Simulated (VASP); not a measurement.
# Si15TeC15 (a cell with a defect) in VASP: further runs, part 2 of 2

VASP 6.6.1. The steps go on from the part before.

## Step 3: Electric field gradients, PBE, collinear spin

File INCAR:

```
SYSTEM = Si15TeC15
  ALGO = Normal
  EDIFF = 1E-8
  ENCUT = 520
  GGA = PE
  GGA_COMPAT = .False.
  ISIF = 2
  ISMEAR = -1
  ISPIN = 2
  KPAR = 2
  LASPH = .True.
  LCHARG = .False.
  LEFG = .True.
  LORBIT = 11
  LREAL = .False.
  LWAVE = .False.
  MAGMOM = 0.05 0.01 0.01 0.05 0.01 0.01 0 0.01 0.01 0 0 0.05 0 0 0 0.06 0.04 0.02 0.04 0.04 0.11 0.11 0.04 0.02 0.11 0.02 0 0.04 0.04 0 0
  NBANDS = 88
  NCORE = 2
  NELECT = 124.0
  NELM = 200
  NUPDOWN = 2.0
  PREC = Accurate
  SIGMA = 0.01
```

File KPOINTS:

```
Automatic mesh
0
Gamma
  2 2 2
  0.5 0.5 0.5
```

File POSCAR:

```
Si15TeC15
1.0
   -4.3797049987      4.3797049987     -4.3797049987
    4.3797049987      4.3797049987      4.3797049987
    4.3797049987     -4.3797049987     -4.3797049987
Si Te C
15 1 15
Direct
    0.0011350962      0.0008084501      0.7229797307
   -0.0102446319      0.2437808517      0.4937831621
   -0.0102454255      0.4930028861      0.2445674266
    0.0011252725      0.7221889117      0.0015842503
    0.2441071101     -0.0105729856      0.4937808365
    0.2441086829      0.4929980131     -0.0097886428
    0.2420644966      0.7416129464      0.7423988317
    0.4933293528     -0.0105715946      0.2445666648
    0.4933260750      0.2437818593     -0.0097899940
    0.4946014158      0.4942775618      0.7435178660
    0.4946132442      0.7427480243      0.4950704036
    0.7225275516      0.0008024307      0.0015900301
    0.7419390182      0.2417383659      0.7423990144
    0.7430693767      0.4942820018      0.4950673373
    0.7419444018      0.7416162480      0.2425237570
    0.1682354763      0.1679166254      0.1686911686
   -0.0080821521      0.2472003368      0.7424803069
   -0.0075732866      0.4922347107      0.4930213056
   -0.0080827211      0.7416951065      0.2479796324
    0.2475240582     -0.0084106477      0.7424783331
    0.2380880589      0.2377625558      0.5023373336
    0.2380987089      0.5015708032      0.2385560708
    0.2475225845      0.7416941902     -0.0076250012
    0.4925647256     -0.0078960245      0.4930239640
    0.5018951350      0.2377694970      0.2385512671
    0.4925620813      0.4922361804     -0.0071197003
    0.4968751973      0.7441984440      0.7449841714
    0.7420250056     -0.0084091644      0.2479837341
    0.7420223381      0.2471979627     -0.0076230172
    0.7445176302      0.4965390769      0.7449786689
    0.7445287626      0.7442022590      0.4973355991
```

Potentials or basis: VASP PAW PBE potentials, release 64 (Si, Te, C).

Launch:

```console
$ cat potpaw_PBE.64/Si/POTCAR potpaw_PBE.64/Te/POTCAR potpaw_PBE.64/C/POTCAR > POTCAR
$ mpirun -np 4 vasp_std > vasp.out
```

OUTCAR:

```text
SYSTEM = Si15TeC15
   EDIFF = 1E-8
   ENCUT = 520
   GGA = PE
   ISIF = 2
   ISMEAR = -1
   ISPIN = 2
   LASPH = .True.
   LORBIT = 11
   LREAL = .False.
   NELECT = 124.0
   NELM = 200
   NUPDOWN = 2.0
   PREC = Accurate

 ion  position               nearest neighbor table
   1  0.001  0.001  0.723-  20 1.85  17 1.85  31 1.88  16 2.80   2 2.93   5 2.93  15 2.98   6 3.05
                             9 3.05   7 3.10  13 3.10  11 3.14  14 3.14
   2  0.990  0.244  0.494-  17 1.87  21 1.88  18 1.88  28 1.89   1 2.93  12 3.05  13 3.07   8 3.08
                             6 3.08  14 3.08   7 3.08   3 3.09  15 3.11  10 3.13  16 3.17
   3  0.990  0.493  0.245-  19 1.87  22 1.88  18 1.88  29 1.89   4 2.93  12 3.05  15 3.07   5 3.08
                             9 3.08  14 3.08   7 3.08   2 3.09  13 3.11  11 3.13  16 3.17
   4  0.001  0.722  0.002-  19 1.85  23 1.85  30 1.88  16 2.80   3 2.93   6 2.93  13 2.98   5 3.05
                             8 3.05  15 3.10   7 3.10  14 3.14  10 3.14
   5  0.244  0.989  0.494-  20 1.87  21 1.88  24 1.88  19 1.89   1 2.93   4 3.05   7 3.07   3 3.08
                             9 3.08  11 3.08  13 3.08   8 3.09  15 3.11  10 3.13  16 3.17
   6  0.244  0.493  0.990-  23 1.87  22 1.88  26 1.88  17 1.89   4 2.93   1 3.05   7 3.07   2 3.08
                             8 3.08  10 3.08  15 3.08   9 3.09  13 3.11  11 3.13  16 3.17
   7  0.242  0.742  0.742-  23 1.88  20 1.88  18 1.89  27 1.92  12 2.98   6 3.07   5 3.07   3 3.08
                             2 3.08  14 3.09  10 3.10  11 3.10   4 3.10   1 3.10   8 3.11   9 3.11
   8  0.493  0.989  0.245-  28 1.87  25 1.88  24 1.88  23 1.89  12 2.93   4 3.05  15 3.07   2 3.08
                             6 3.08  11 3.08  13 3.08   5 3.09   7 3.11  14 3.13  16 3.17
   9  0.493  0.244  0.990-  29 1.87  25 1.88  26 1.88  20 1.89  12 2.93   1 3.05  13 3.07   3 3.08
                             5 3.08  10 3.08  15 3.08   6 3.09   7 3.11  14 3.13  16 3.17
  10  0.495  0.494  0.744-  27 1.89  30 1.89  26 1.90  21 1.91  11 3.08  14 3.08   6 3.08   9 3.08
                            15 3.09   7 3.10  13 3.10   2 3.13   5 3.13   4 3.14  12 3.14
  11  0.495  0.743  0.495-  31 1.89  27 1.89  24 1.90  22 1.91  10 3.08  14 3.08   8 3.08   5 3.08
                            13 3.09   7 3.10  15 3.10   3 3.13   6 3.13  12 3.14   1 3.14
  12  0.723  0.001  0.002-  28 1.85  29 1.85  27 1.88  16 2.80   8 2.93   9 2.93   7 2.98   2 3.05
                             3 3.05  15 3.10  13 3.10  11 3.14  10 3.14
  13  0.742  0.242  0.742-  29 1.88  17 1.88  24 1.89  30 1.92   4 2.98   9 3.07   2 3.07   5 3.08
                             8 3.08  11 3.09  14 3.10  10 3.10  12 3.10   1 3.10   3 3.11   6 3.11
  14  0.743  0.494  0.495-  30 1.89  31 1.89  18 1.90  25 1.91  10 3.08  11 3.08   3 3.08   2 3.08
                             7 3.09  13 3.10  15 3.10   8 3.13   9 3.13   4 3.14   1 3.14
  15  0.742  0.742  0.243-  28 1.88  19 1.88  26 1.89  31 1.92   1 2.98   3 3.07   8 3.07   9 3.08
                             6 3.08  10 3.09  11 3.10  14 3.10  12 3.10   4 3.10   5 3.11   2 3.11
  16  0.168  0.168  0.169-  21 2.23  22 2.23  25 2.23  12 2.80   1 2.80   4 2.80   6 3.17   3 3.17
                             9 3.17   2 3.17   5 3.17   8 3.17
  17  0.992  0.247  0.742-   1 1.85   2 1.87  13 1.88   6 1.89
  18  0.992  0.492  0.493-   2 1.88   3 1.88   7 1.89  14 1.90
  19  0.992  0.742  0.248-   4 1.85   3 1.87  15 1.88   5 1.89
  20  0.248  0.992  0.742-   1 1.85   5 1.87   7 1.88   9 1.89
  21  0.238  0.238  0.502-   2 1.88   5 1.88  10 1.91  16 2.23
  22  0.238  0.502  0.239-   6 1.88   3 1.88  11 1.91  16 2.23
  23  0.248  0.742  0.992-   4 1.85   6 1.87   7 1.88   8 1.89
  24  0.493  0.992  0.493-   5 1.88   8 1.88  13 1.89  11 1.90
  25  0.502  0.238  0.239-   9 1.88   8 1.88  14 1.91  16 2.23
  26  0.493  0.492  0.993-   6 1.88   9 1.88  15 1.89  10 1.90
  27  0.497  0.744  0.745-  12 1.88  10 1.89  11 1.89   7 1.92
  28  0.742  0.992  0.248-  12 1.85   8 1.87  15 1.88   2 1.89
  29  0.742  0.247  0.992-  12 1.85   9 1.87  13 1.88   3 1.89
  30  0.745  0.497  0.745-   4 1.88  10 1.89  14 1.89  13 1.92
  31  0.745  0.744  0.497-   1 1.88  11 1.89  14 1.89  15 1.92

  LATTYP: Found a body centered cubic cell.
 ALAT       =     8.7594099974
[... 869 lines left out ...]

 VOLUME and BASIS-vectors are now :
 -----------------------------------------------------------------------------
  energy-cutoff  :      520.00
  volume of cell :      336.04
      direct lattice vectors                 reciprocal lattice vectors
    -4.379704999  4.379704999 -4.379704999     0.000000000  0.114162940 -0.114162940
     4.379704999  4.379704999  4.379704999     0.114162940  0.114162940  0.000000000
     4.379704999 -4.379704999 -4.379704999     0.114162940  0.000000000 -0.114162940

 POSITION                                       TOTAL-FORCE (eV/Angst)
 -----------------------------------------------------------------------------------
      3.16501     -3.15793     -3.16787        -0.130608     -0.040106      0.130744
     -1.10452      3.23990     -5.42977         0.083461      0.042042      0.101206
     -1.10449      5.42291     -3.24676         0.082886     -0.101113     -0.042449
      3.16498      3.16096      3.15111        -0.130560     -0.130198      0.040069
      5.42690      3.23990      1.10167        -0.100970      0.042174     -0.083339
      5.42690     -1.10852     -3.24677        -0.100503      0.083537     -0.042115
[... 23 lines left out ...]
      2.17671      2.17268     -4.34886         0.033963      0.034343     -0.005014
      2.17675      4.34202     -2.17961         0.033577      0.004998     -0.033799
 -----------------------------------------------------------------------------------
    total drift:                                0.000120      0.000107     -0.000143

  FREE ENERGIE OF THE ION-ELECTRON SYSTEM (eV)
  ---------------------------------------------------
  free  energy   TOTEN  =      -240.7025665969 eV

  energy  without entropy=     -240.7025665935  energy(sigma->0) =     -240.70256660

 Electric field gradients (V/A^2)
---------------------------------------------------------------------
 ion       V_xx      V_yy      V_zz      V_xy      V_xz      V_yz
---------------------------------------------------------------------
   1      -1.821     3.641    -1.820   -33.097   -41.079    33.099
   2      -1.736     2.494    -0.759    -2.193    -3.737    -0.891
   3      -1.731    -0.762     2.493     3.731     2.192    -0.896
   4      -1.819    -1.819     3.638    41.071    33.094    33.092
   5      -0.758     2.494    -1.735     0.892    -3.736     2.195
   6      -0.761    -1.732     2.493     3.735    -0.893     2.197
[... 23 lines left out ...]
  30       0.553     0.554    -1.107     9.060    -2.024    -2.023
  31       0.555    -1.110     0.555     2.022    -9.061    -2.021
---------------------------------------------------------------------

 Electric field gradients after diagonalization (V/A^2)
 (convention: |V_zz| > |V_xx| > |V_yy|)
----------------------------------------------------------------------
 ion       V_xx      V_yy      V_zz     asymmetry (V_yy - V_xx)/ V_zz
----------------------------------------------------------------------
   1     -42.899   -28.631    71.530       0.199
   2       3.622     2.014    -5.636       0.285
   3       3.617     2.014    -5.631       0.285
   4     -42.890   -28.629    71.518       0.199
   5       3.623     2.014    -5.637       0.285
   6       3.624     2.012    -5.636       0.286
[... 23 lines left out ...]
  30      -8.506    -1.823    10.330       0.647
  31      -8.507    -1.824    10.330       0.647
----------------------------------------------------------------------

           NMR quadrupolar parameters

 Cq : quadrupolar parameter    Cq=e*Q*V_zz/h
 eta: asymmetry parameters     (V_yy - V_xx)/ V_zz
 Q  : nuclear electric quadrupole moment in mb (millibarn)
----------------------------------------------------------------------
 ion       Cq(MHz)       eta       Q (mb)
----------------------------------------------------------------------
   1       0.173       0.199       1.000
   2      -0.014       0.285       1.000
   3      -0.014       0.285       1.000
   4       0.173       0.199       1.000
   5      -0.014       0.285       1.000
   6      -0.014       0.286       1.000
[... 23 lines left out ...]
  30       0.025       0.647       1.000
  31       0.025       0.647       1.000
----------------------------------------------------------------------

 total charge

# of ion       s       p       d       tot
------------------------------------------
    1        0.731   0.915   0.000   1.646
    2        0.704   0.962   0.000   1.667
    3        0.704   0.962   0.000   1.667
    4        0.731   0.915   0.000   1.646
    5        0.704   0.962   0.000   1.667
    6        0.704   0.962   0.000   1.667
[... 23 lines left out ...]
   30        0.838   1.669   0.000   2.507
   31        0.838   1.669   0.000   2.507
--------------------------------------------------
tot         24.582  41.041   0.183  65.806

 magnetization (x)

# of ion       s       p       d       tot
------------------------------------------
    1        0.011   0.072   0.000   0.083
    2        0.002   0.007   0.000   0.009
    3        0.002   0.007   0.000   0.009
    4        0.011   0.072   0.000   0.083
    5        0.002   0.007   0.000   0.009
    6        0.002   0.007   0.000   0.009
[... 23 lines left out ...]
   30        0.001   0.003   0.000   0.003
   31        0.001   0.003   0.000   0.003
--------------------------------------------------
tot          0.125   0.778   0.079   0.982
```

Wall time 2.6 min (4 MPI ranks of Intel Xeon Platinum 8259CL at 2.50GHz (Skylake/Cascade Lake), shared host); peak memory 0.4 GiB.

What came out:

| Quantity | Value |
| --- | --- |
| Free energy | -240.7026 eV |
| Largest force | 0.295 eV/Å |
| Net moment | 2.00 μB per cell |
| Site moments | Si +0.08, +0.01, +0.00 (each value once); Te +0.13; C +0.03, +0.02, +0.09, +0.00 (each value once) μB |
| Largest electric field gradient by atom | Si +71.5, -5.6, +10.6, +9.3 (each value once); Te +82.0; C +3.7, +3.4, +34.2, +10.3 (each value once) V/Å² |
| Valence electrons inside the program's atomic spheres | Si 1.65, 1.67, 1.64 (each value once); Te 3.31; C 2.54, 2.52, 2.46, 2.51 (each value once) |

Forces on the atoms (eV/Å):
```
Si  -0.131 -0.040  0.131
Si   0.083  0.042  0.101
Si   0.083 -0.101 -0.042
Si  -0.131 -0.130  0.040
Si  -0.101  0.042 -0.083
Si  -0.101  0.084 -0.042
Si  -0.084 -0.034  0.034
Si   0.042 -0.101 -0.083
Si   0.042  0.083  0.101
Si   0.050 -0.031 -0.050
Si   0.050  0.049  0.031
Si  -0.039 -0.131  0.131
Si  -0.034 -0.034  0.084
Si  -0.031  0.050 -0.050
Si  -0.035 -0.084  0.035
Te   0.170  0.170 -0.171
C    0.057 -0.075 -0.093
C   -0.022 -0.014  0.014
C    0.057  0.093  0.075
C    0.093 -0.075 -0.057
C   -0.040  0.075  0.040
C   -0.040 -0.041 -0.075
C    0.093  0.057  0.075
C   -0.014 -0.014  0.022
C    0.075 -0.041  0.041
C   -0.014 -0.022  0.014
C    0.005  0.034 -0.034
C   -0.075  0.093 -0.057
C   -0.075  0.057 -0.093
C    0.034  0.034 -0.005
C    0.034  0.005 -0.034
```

Electric field gradients, principal values (V/Å²):
```csv
atom,least,middle,greatest (by size)
1 Si,-28.631,-42.899,71.530
2 Si,2.014,3.622,-5.636
3 Si,2.014,3.617,-5.631
4 Si,-28.629,-42.890,71.518
5 Si,2.014,3.623,-5.637
6 Si,2.012,3.624,-5.636
7 Si,-4.871,-5.771,10.642
8 Si,2.015,3.617,-5.632
9 Si,2.015,3.619,-5.634
10 Si,-4.601,-4.695,9.296
11 Si,-4.598,-4.699,9.297
12 Si,-28.629,-42.887,71.516
13 Si,-4.863,-5.771,10.634
14 Si,-4.597,-4.698,9.294
15 Si,-4.877,-5.766,10.643
16 Te,-40.981,-41.017,81.997
17 C,-0.381,-3.274,3.655
18 C,-0.746,-2.679,3.425
19 C,-0.382,-3.273,3.655
20 C,-0.381,-3.274,3.655
21 C,-16.302,-17.925,34.227
22 C,-16.303,-17.923,34.225
23 C,-0.383,-3.273,3.656
24 C,-0.745,-2.678,3.423
25 C,-16.303,-17.924,34.227
26 C,-0.746,-2.681,3.427
27 C,-1.824,-8.507,10.332
28 C,-0.382,-3.274,3.656
29 C,-0.383,-3.273,3.656
30 C,-1.823,-8.506,10.330
31 C,-1.824,-8.507,10.330
```

Caveat: the k points lie up to 0.51 Å⁻¹ apart; the cell carries a net charge on a neutralising background, which shifts energy and pressure; the moment is held away from its start; without QUAD_EFG the Cq values of the log hold for a quadrupole moment of 1 mb, not for the nuclei; the total moment is fixed, so each spin has its own Fermi level and the state may be an excited one.
